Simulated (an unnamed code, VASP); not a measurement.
# Mn2Ga2S5: VASP beside the unnamed code, part 2 of 2

One calculation is typed for both programs; each brings its own data sets and cutoff. How far apart do they land?

VASP 6.6.1 and the unnamed code.

So far: Set-up; VASP: single point, PBE, DFT+U.

**3. The unnamed code: single point, PBE, DFT+U**

Level of this step: the unnamed code beside VASP: Kohn-Sham DFT, plane waves, PBE, DFT+U (unnamed code).

The unnamed code runs on its default PAW (the set named soft_2) files.

The same cell, functional, mesh and smearing now go to the unnamed code, which takes its cutoff from its data sets.

Contents of input.yaml:

```yaml
crystal:
  lattice:
    - [3.7279544901, 0.0, 0.0]
    - [-1.8639772451, 3.2285032926, 0.0]
    - [0.0, 0.0, 15.333456]
  atoms:
    - { symbol: Mn, position: [0.33333333, 0.66666667, 0.401899], spin: 4.5 }
    - { symbol: Mn, position: [0.66666667, 0.33333333, 0.598101], spin: -4.5 }
    - { symbol: Ga, position: [0.33333333, 0.66666667, 0.828604] }
    - { symbol: Ga, position: [0.66666667, 0.33333333, 0.171396] }
    - { symbol: S, position: [0.0, 0.0, 0.5] }
    - { symbol: S, position: [0.33333333, 0.66666667, 0.68311] }
    - { symbol: S, position: [0.66666667, 0.33333333, 0.31689] }
    - { symbol: S, position: [0.33333333, 0.66666667, 0.105892] }
    - { symbol: S, position: [0.66666667, 0.33333333, 0.894108] }
hamiltonian:
  xc: pbe
  pseudopotentials: { kind: paw }
  hubbard: { sites: [{ species: Mn, l: d, u_eff: 4.0 }] }
magnetization:
  spin_polarized: true
kpoints:
  mp_grid: { grid: [8, 8, 2] }
scf:
  occupations: { method: fermi_dirac, width: 0.02 }
  n_extra_bands: 12
output:
  forces: true
  stress: true
  eigenvalues: true
```

Run with:

```bash
dft run input.yaml --threads 8 --pin off --max-ram 18432MiB --backend cpu --events-out ev --progress --plain --runs-dir out
```

Numbers of over 12 decimals in the logs are rounded to 6 here.

The program printed:

```text
Mn: projections on atomic orbitals take those of the free atom [Ne] 3s2 3p6 3d5 4s2, of charge +0.00 (hamiltonian.pseudopotentials.projection_atoms); the dataset's partial waves leave at most 9.0e-7 of an orbital's norm unspanned inside its sphere
Ga: projections on atomic orbitals take those of the free atom [Ar] 3d10 4s2 4p1, of charge +0.00 (hamiltonian.pseudopotentials.projection_atoms); the dataset's partial waves leave at most 1.1e-6 of an orbital's norm unspanned inside its sphere
S: projections on atomic orbitals take those of the free atom [Ne] 3s2 3p4, of charge +0.00 (hamiltonian.pseudopotentials.projection_atoms); the dataset's partial waves leave at most 1.6e-7 of an orbital's norm unspanned inside its sphere
scf.n_extra_bands = 12 over 43 filled bands (N_el = 86.0): the run solves 55 bands
Engine: dft, aarch64-unknown-linux-gnu
Pseudopotentials: kind: paw
Pseudopotential: Mn, paw, valence charge 15, recommended cutoff 420 eV (normal), Mn.paw
Pseudopotential: Ga, paw, valence charge 13, recommended cutoff 420 eV (normal), Ga.paw
Pseudopotential: S, paw, valence charge 6, recommended cutoff 420 eV (normal), S.paw
Functional definition: PBE
  parameter kappa = 0.804
  parameter beta = 0.066725
  exchange = pbe_x(kappa = kappa, mu = beta*pi^2/3)
  correlation = pbe_c(beta = beta)
Crystal: 9 atoms, lattice volume = 184.549 Å³
Basis set: ecut = 420 eV, 3639 PW (Γ), exchange–correlation on 50×50×216 points (8 copies of the dense FFT grid, shifted against one another)
Bands: 55, of which v1, the nominal top of the filled ones, is band 43 counted from 1 (42 counted from 0)
Symmetry: 6 space group operations
Space group: P3m1 (ITA 156), of the structure as read, at distance tolerance 5.7e-5 Å
Magnetic group: BNS 164.87 (UNI 1317), of the structure as read, at distance tolerance 5.7e-5 Å
k-points: 20 of 128 (time reversal used)
Non-local potential: Mn, projectors of the file, l = 0: 3, l = 1: 2, l = 2: 3, l = 3: 1
Non-local potential: Ga, projectors of the file, l = 0: 2, l = 1: 2, l = 2: 3, l = 3: 1
Non-local potential: S, projectors of the file, l = 0: 2, l = 1: 2, l = 2: 2
PAW form: soft (Blöchl's): semilocal exchange-correlation on the pseudo side does not see the compensation charge
PAW one-centre angular grid: Mn, 590 points (default); XC on 64 Gauss nodes
PAW one-centre angular grid: Ga, 590 points (default); XC on 64 Gauss nodes
PAW one-centre angular grid: S, 110 points (default); XC on 64 Gauss nodes
Initial density: superposition of atomic densities (chi_scale 0.1, normalization cell, long waves kept whole (reshape's long-wave potential 4.36 eV rms))
Starting moments: Σ|m| = 9 μB on 2 of 9 sites
Starting magnetic order: antiferromagnet; an inversion exchanges its spin sublattices: spin-degenerate at every k-point
Initial wavefunctions: pseudopotential atomic-orbital guess
Functional: x = pbe(κ = 0.804, μ = 0.219515), c = pbe(β = 0.066725)
SCF iter   1: F=—  HF=-19962.060771 eV  |F-HF|=—  |Δ(HF+E_count)|=         —  Δρ=2.76e-1 (↑2.76e-1 ↓2.76e-1)  dr2=2.64e3  dr2_m=4.12e1  M=0.001 μB ∫|m|=0.867 μB  β_m=0.30  ethr=3.10e-3  ⟨swp⟩=9.0  Hψ=10615  notcnv=0  defer=29
preconditioner: auto → Kerker (q_TF=auto, 2.402 Å⁻¹)  [metal: Δε(μ)=0.026 eV  Ē_g=10.946 eV  σ=0.020 eV  W_gap=0.31  n_scr=52 (ndim 8)  ℏωp=22.9 eV  f_vac=0.017  D(μ)=8.48/eV (n_scr^D=80)]
spin=Collinear: Kerker preconditioning applied to the charge; magnetization (m = ρ↑ − ρ↓) channel mixes plain (no charge-response kernel on spin).
SCF iter   2: F=—  HF=-19894.164166 eV  |F-HF|=—  |Δ(HF+E_count)|=    6.79e1  Δρ=8.35e-2 (↑8.35e-2 ↓8.35e-2)  dr2=1.59e2  dr2_m=1.01e0  M=0.000 μB ∫|m|=8.470 μB  β_m=1.00  ethr=3.10e-3  ⟨swp⟩=5.7  Hψ=6750  notcnv=0  defer=188
SCF iter   3: F=—  HF=-19885.490443 eV  |F-HF|=—  |Δ(HF+E_count)|=    8.67e0  Δρ=2.87e-2 (↑2.87e-2 ↓2.87e-2)  dr2=1.57e2  dr2_m=1.50e-1  M=0.000 μB ∫|m|=8.304 μB  β_m=1.00  ethr=3.10e-3  ⟨swp⟩=4.0  Hψ=5415  notcnv=0  defer=200
SCF iter   4: F=—  HF=-19880.646740 eV  |F-HF|=—  |Δ(HF+E_count)|=    4.84e0  Δρ=3.67e-2 (↑3.67e-2 ↓3.67e-2)  dr2=2.66e1  dr2_m=1.19e0  M=0.002 μB ∫|m|=9.277 μB  β_m=1.00  ethr=3.10e-3  ⟨swp⟩=5.5  Hψ=6093  notcnv=0  defer=170
SCF iter   5: F=—  HF=-19877.824979 eV  |F-HF|=—  |Δ(HF+E_count)|=    2.82e0  Δρ=1.63e-2 (↑1.63e-2 ↓1.63e-2)  dr2=6.15e0  dr2_m=6.17e-2  M=0.000 μB ∫|m|=9.600 μB  β_m=1.00  ethr=3.10e-3  ⟨swp⟩=8.0  Hψ=6626  notcnv=0  defer=118
SCF iter   6: F=—  HF=-19877.563227 eV  |F-HF|=—  |Δ(HF+E_count)|=   2.62e-1  Δρ=1.06e-2 (↑1.06e-2 ↓1.06e-2)  dr2=2.91e0  dr2_m=3.12e-2  M=0.000 μB ∫|m|=9.661 μB  β_m=0.30  ethr=3.10e-3  ⟨swp⟩=4.8  Hψ=4122  notcnv=0  defer=185
Mixer restart at iter 6: flushing history
spin-set hold released at iteration 6 (site moments contracting): the magnetisation degrees of freedom join the quasi-Newton model from the next iteration; the mixer history was flushed
SCF iter   7: F=—  HF=-19877.823672 eV  |F-HF|=—  |Δ(HF+E_count)|=   2.60e-1  Δρ=8.74e-3 (↑8.74e-3 ↓8.73e-3)  dr2=2.33e0  dr2_m=3.12e-2  M=0.000 μB ∫|m|=9.673 μB  β_m=0.65  ethr=3.10e-3  ⟨swp⟩=1.9  Hψ=2195  notcnv=0  defer=185
SCF iter   8: F=—  HF=-19878.093451 eV  |F-HF|=—  |Δ(HF+E_count)|=   2.70e-1  Δρ=2.95e-3 (↑2.94e-3 ↓2.95e-3)  dr2=1.23e0  dr2_m=3.02e-4  M=0.000 μB ∫|m|=9.709 μB  β_m=0.70  ethr=2.70e-3  ⟨swp⟩=4.7  Hψ=3368  notcnv=0  defer=167
SCF iter   9: F=—  HF=-19878.056896 eV  |F-HF|=—  |Δ(HF+E_count)|=   3.66e-2  Δρ=2.22e-3 (↑2.21e-3 ↓2.22e-3)  dr2=9.65e-1  dr2_m=1.32e-4  M=0.000 μB ∫|m|=9.706 μB  β_m=0.84  ethr=1.43e-3  ⟨swp⟩=2.3  Hψ=2572  notcnv=0  defer=167
[...]
SCF iter  12: F=—  HF=-19877.930820 eV  |F-HF|=—  |Δ(HF+E_count)|=   9.75e-3  Δρ=7.88e-4 (↑7.84e-4 ↓7.88e-4)  dr2=1.63e-2  dr2_m=2.38e-4  M=-0.000 μB ∫|m|=9.720 μB  β_m=0.73  ethr=5.08e-5  ⟨swp⟩=4.6  Hψ=4439  notcnv=0  defer=161
SCF iter  13: F=—  HF=-19877.929647 eV  |F-HF|=—  |Δ(HF+E_count)|=   1.17e-3  Δρ=3.23e-4 (↑3.23e-4 ↓3.23e-4)  dr2=3.55e-3  dr2_m=3.59e-5  M=0.000 μB ∫|m|=9.724 μB  β_m=0.86  ethr=1.90e-5  ⟨swp⟩=5.5  Hψ=4374  notcnv=0  defer=167
SCF iter  14: F=—  HF=-19877.929708 eV  |F-HF|=—  |Δ(HF+E_count)|=   6.07e-5  Δρ=1.47e-4 (↑1.47e-4 ↓1.46e-4)  dr2=4.46e-4  dr2_m=3.36e-6  M=-0.000 μB ∫|m|=9.725 μB  β_m=0.93  ethr=4.13e-6  ⟨swp⟩=4.4  Hψ=3438  notcnv=0  defer=167
SCF iter  15: F=—  HF=-19877.929771 eV  |F-HF|=—  |Δ(HF+E_count)|=   6.36e-5  Δρ=4.80e-5 (↑4.80e-5 ↓4.48e-5)  dr2=8.68e-5  dr2_m=2.72e-7  M=0.000 μB ∫|m|=9.725 μB  β_m=0.96  ethr=5.19e-7  ⟨swp⟩=2.1  Hψ=3017  notcnv=0  defer=163
SCF iter  16: F=—  HF=-19877.929772 eV  |F-HF|=—  |Δ(HF+E_count)|=   4.62e-7  Δρ=2.93e-5 (↑2.44e-5 ↓2.93e-5)  dr2=1.15e-5  dr2_m=7.19e-8  M=-0.000 μB ∫|m|=9.725 μB  β_m=0.98  ethr=1.01e-7  ⟨swp⟩=2.1  Hψ=2783  notcnv=0  defer=165
SCF iter  17: F=—  HF=-19877.929774 eV  |F-HF|=—  |Δ(HF+E_count)|=   2.35e-6  Δρ=1.78e-5 (↑1.15e-5 ↓1.78e-5)  dr2=1.80e-6  dr2_m=5.69e-8  M=0.000 μB ∫|m|=9.725 μB  β_m=0.93  ethr=1.34e-8  ⟨swp⟩=2.1  Hψ=3624  notcnv=0  defer=165
SCF iter  18: F=—  HF=-19877.929775 eV  |F-HF|=—  |Δ(HF+E_count)|=   3.54e-7  Δρ=9.29e-6 (↑9.04e-6 ↓9.29e-6)  dr2=5.27e-7  dr2_m=2.60e-8  M=-0.000 μB ∫|m|=9.725 μB  β_m=0.84  ethr=2.10e-9  ⟨swp⟩=2.2  Hψ=3745  notcnv=0  defer=165
iter 19 met the thresholds in force, and the SCF goes on: an eigenvalue changes by 0.57 meV, over its tolerance of 0.50 meV (output.eigenvalues, Limitations)
SCF iter  19: F=-19877.929775 eV  HF=-19877.929775 eV  |F-HF|=3.82e-8  |Δ(HF+E_count)|=   4.70e-8  Δρ=3.09e-6 (↑3.09e-6 ↓2.48e-6)  dr2=9.96e-8  dr2_m=1.72e-9  M=0.000 μB ∫|m|=9.725 μB  β_m=0.89  ethr=1.16e-10  ⟨swp⟩=14.7  Hψ=15508  notcnv=0
SCF iter  20: F=-19877.929775 eV  HF=-19877.929775 eV  |F-HF|=7.29e-9  |Δ(HF+E_count)|=   7.33e-8  Δρ=1.22e-6 (↑1.22e-6 ↓1.10e-6)  dr2=1.24e-8  dr2_m=2.64e-10  M=-0.000 μB ∫|m|=9.725 μB  ethr=1.16e-10  ⟨swp⟩=2.5  Hψ=7617  notcnv=0
SCF 1 converged in 20 iterations: F = -19877.929775 eV  dr2 = 1.24e-8
  greatest PAW one-centre occupation: 1.003 electrons in one spin orbital (limit 2), on the Mn atom at site 0 (counted from 0), in its partial waves of l = 1
SCF converged after 20 iterations
an eigenvalue changed by more than its tolerance at an iteration that met the thresholds in force, so the SCF went on 1 time: the last check found none over its tolerance
Magnetization: -0.0000 μB (43.0000 up, 43.0000 down)
Absolute magnetization: 9.7244 μB (∫|ρ↑−ρ↓|, with the PAW one-centre terms)
Spin contamination: 4.9750 ħ² per cell (⟨S²⟩ above its minimum at these occupations)
Per-site moments (μB) at R_I (Å): [(4.367550, 1.037961), (-4.367550, 1.037961), (-0.00955375, 0.920257), (0.00955377, 0.920257), (-6.442218375256704e-8, 1.083176), (-0.036058, 0.920257), (0.036058, 0.920257), (0.013928, 0.979752), (-0.013928, 0.979752)]
Free energy (F): -19877.929775 eV
Harris-Foulkes:  -19877.929775 eV  (|F-HF|=7.29e-9)
Internal energy: -19877.929775 eV  (E = F + TS)
E sigma→0 (E₀):  -19877.929775 eV
Entropy (-TS):   -0.000000 eV (-0.000 meV/atom)
Fermi energy:    7.533797 eV
--- Per-component energies (eV) ---
  E_band       = -852.302718
  E_kinetic    = 1360.421546
  E_local      = -12131.970300  (includes V_loc(G=0)·N_el)
  E_nonlocal   = 1502.457069
  E_hartree    = 5371.865197
  E_xc         = -843.714022
  E_vxc        = -834.364271  (∫ρ·V_xc dr)
  E_hubbard    = 1.294308  (on-site DFT+U / exact-exchange correction)
  E_vhub       = -18.546681  (the Hubbard potential's part of the band-sum identity)
  E_paw        = -9598.691770  (= ΣΔE_a)
  E_vpaw       = -1474.033783  (= ΣTr[D̂ρ^β])
  E_aug_tail   = -0.000226  (compensation charges beyond the density's cutoff)
  E_ewald      = -5539.591576
  E_smearing   = -0.000000  (= −TS)
  E_closure    = 0.000000  (closes the sum)
  Σ components = -19877.929775   (vs F -19877.929775, Δ=0.00e0)
--- Forces (eV/Å), atoms counted from 1 ---
  atom   1  Mn    -0.00000000    -0.00000000     0.13813408
  atom   2  Mn     0.00000000     0.00000000    -0.13813438
  atom   3  Ga    -0.00000000    -0.00000000    -0.25397507
  atom   4  Ga     0.00000000     0.00000000     0.25397730
  atom   5  S      0.00000000     0.00000000    -0.00000072
  atom   6  S     -0.00000000    -0.00000000     0.59039662
  atom   7  S      0.00000000     0.00000000    -0.59039920
  atom   8  S     -0.00000000    -0.00000000     0.03103432
  atom   9  S      0.00000000     0.00000000    -0.03103628
  max |Σ_I F_I| component: 3.34e-6 eV/Å
--- Stress (GPa, compression-positive) ---
        1.990981       0.000000      -0.000000
        0.000000       1.990981      -0.000000
       -0.000000      -0.000000       1.212073
  P = ⅓ Tr σ = 1.7313 GPa (17.313 kbar)
--- Band table (eV; the first three rows and the last of 40) ---
  k-point 0 ↑: bands = [... 39 lower, 6.5120, 6.5120, 7.2790, 7.2790, 7.7601, 8.2723, 10.5702, 10.5851, ... 8 higher]
  k-point 1 ↑: bands = [... 39 lower, 6.5106, 6.5106, 7.2793, 7.2793, 7.9877, 8.1779, 10.5775, 10.5851, ... 8 higher]
  k-point 2 ↑: bands = [... 39 lower, 5.9778, 6.3387, 6.7415, 7.1865, 8.5554, 8.9012, 10.4463, 10.5879, ... 8 higher]
  k-point 19 ↓: bands = [... 39 lower, 4.6412, 4.8891, 5.8127, 6.5434, 9.6047, 9.7970, 10.2880, 10.5348, ... 8 higher]
Occupation matrices written to <dir>
```

Wall time 25 s (8 threads of Arm Neoverse N1, shared host); peak memory 1 GiB.

The run ends at a pressure of 1.73 GPa, with forces up to 0.59 eV/Å.

**4. Comparison**

Known differences besides the PAW data sets themselves: U acts on the PAW sphere in VASP and on atomic orbitals in the unnamed code, so only states and trends compare; the data sets hold 86 valence electrons in the unnamed code (default PAW (the set named soft_2) files) and 82 in VASP; the cutoff is 420 eV in the unnamed code and 350 eV in VASP (PREC = Normal); site moments are counted in spheres of each program's own size. Total energies have different zeros and are not compared.

The two programs side by side:

```
              quantity  unnamed  VASP  difference
        pressure (GPa)    1.73   1.33       +0.40
gap on the k mesh (eV)   0.481  0.474      +0.007
    moment on Mn1 (μB)    4.37   4.51       -0.14
    moment on Mn2 (μB)   -4.37  -4.51       +0.14
```

Forces (eV/Å; atoms numbered as in POSCAR):

```
atom       unnamed x, y, z          VASP x, y, z
 Mn1   0.000, 0.000, 0.138   0.000, 0.000, 0.189
 Mn2  0.000, 0.000, -0.138  0.000, 0.000, -0.189
 Ga3  0.000, 0.000, -0.254  0.000, 0.000, -0.281
 Ga4   0.000, 0.000, 0.254   0.000, 0.000, 0.281
  S5   0.000, 0.000, 0.000   0.000, 0.000, 0.000
  S6   0.000, 0.000, 0.590   0.000, 0.000, 0.600
  S7  0.000, 0.000, -0.590  0.000, 0.000, -0.600
  S8   0.000, 0.000, 0.031   0.000, 0.000, 0.020
  S9  0.000, 0.000, -0.031  0.000, 0.000, -0.020
```

The forces differ by 16 meV/Å r.m.s., which is 8.7 % of the r.m.s. force of 0.19 eV/Å (both taken over all components).

**5. Outcome**

```
difference in moment on Mn1 (single point, PBE, DFT+U) : -0.14 μB
```

The difference in moment on Mn1 is -0.14 μB (single point, PBE, DFT+U). How closely two codes agree says nothing of how well the functional describes the real material.

[Lines on the potential files, build, host, timing and source positions are cut from VASP's logs without a mark.]

[Logs are printed without paths, hosts, clocks, repeated set-up lines and the standing remarks that a program may print on its own settings, such as how far it seeks lower states.]

[Hosts, paths, dates, database ids (printed as entryN), source tags and the programs' standing remarks are cut or masked in the printed files.]
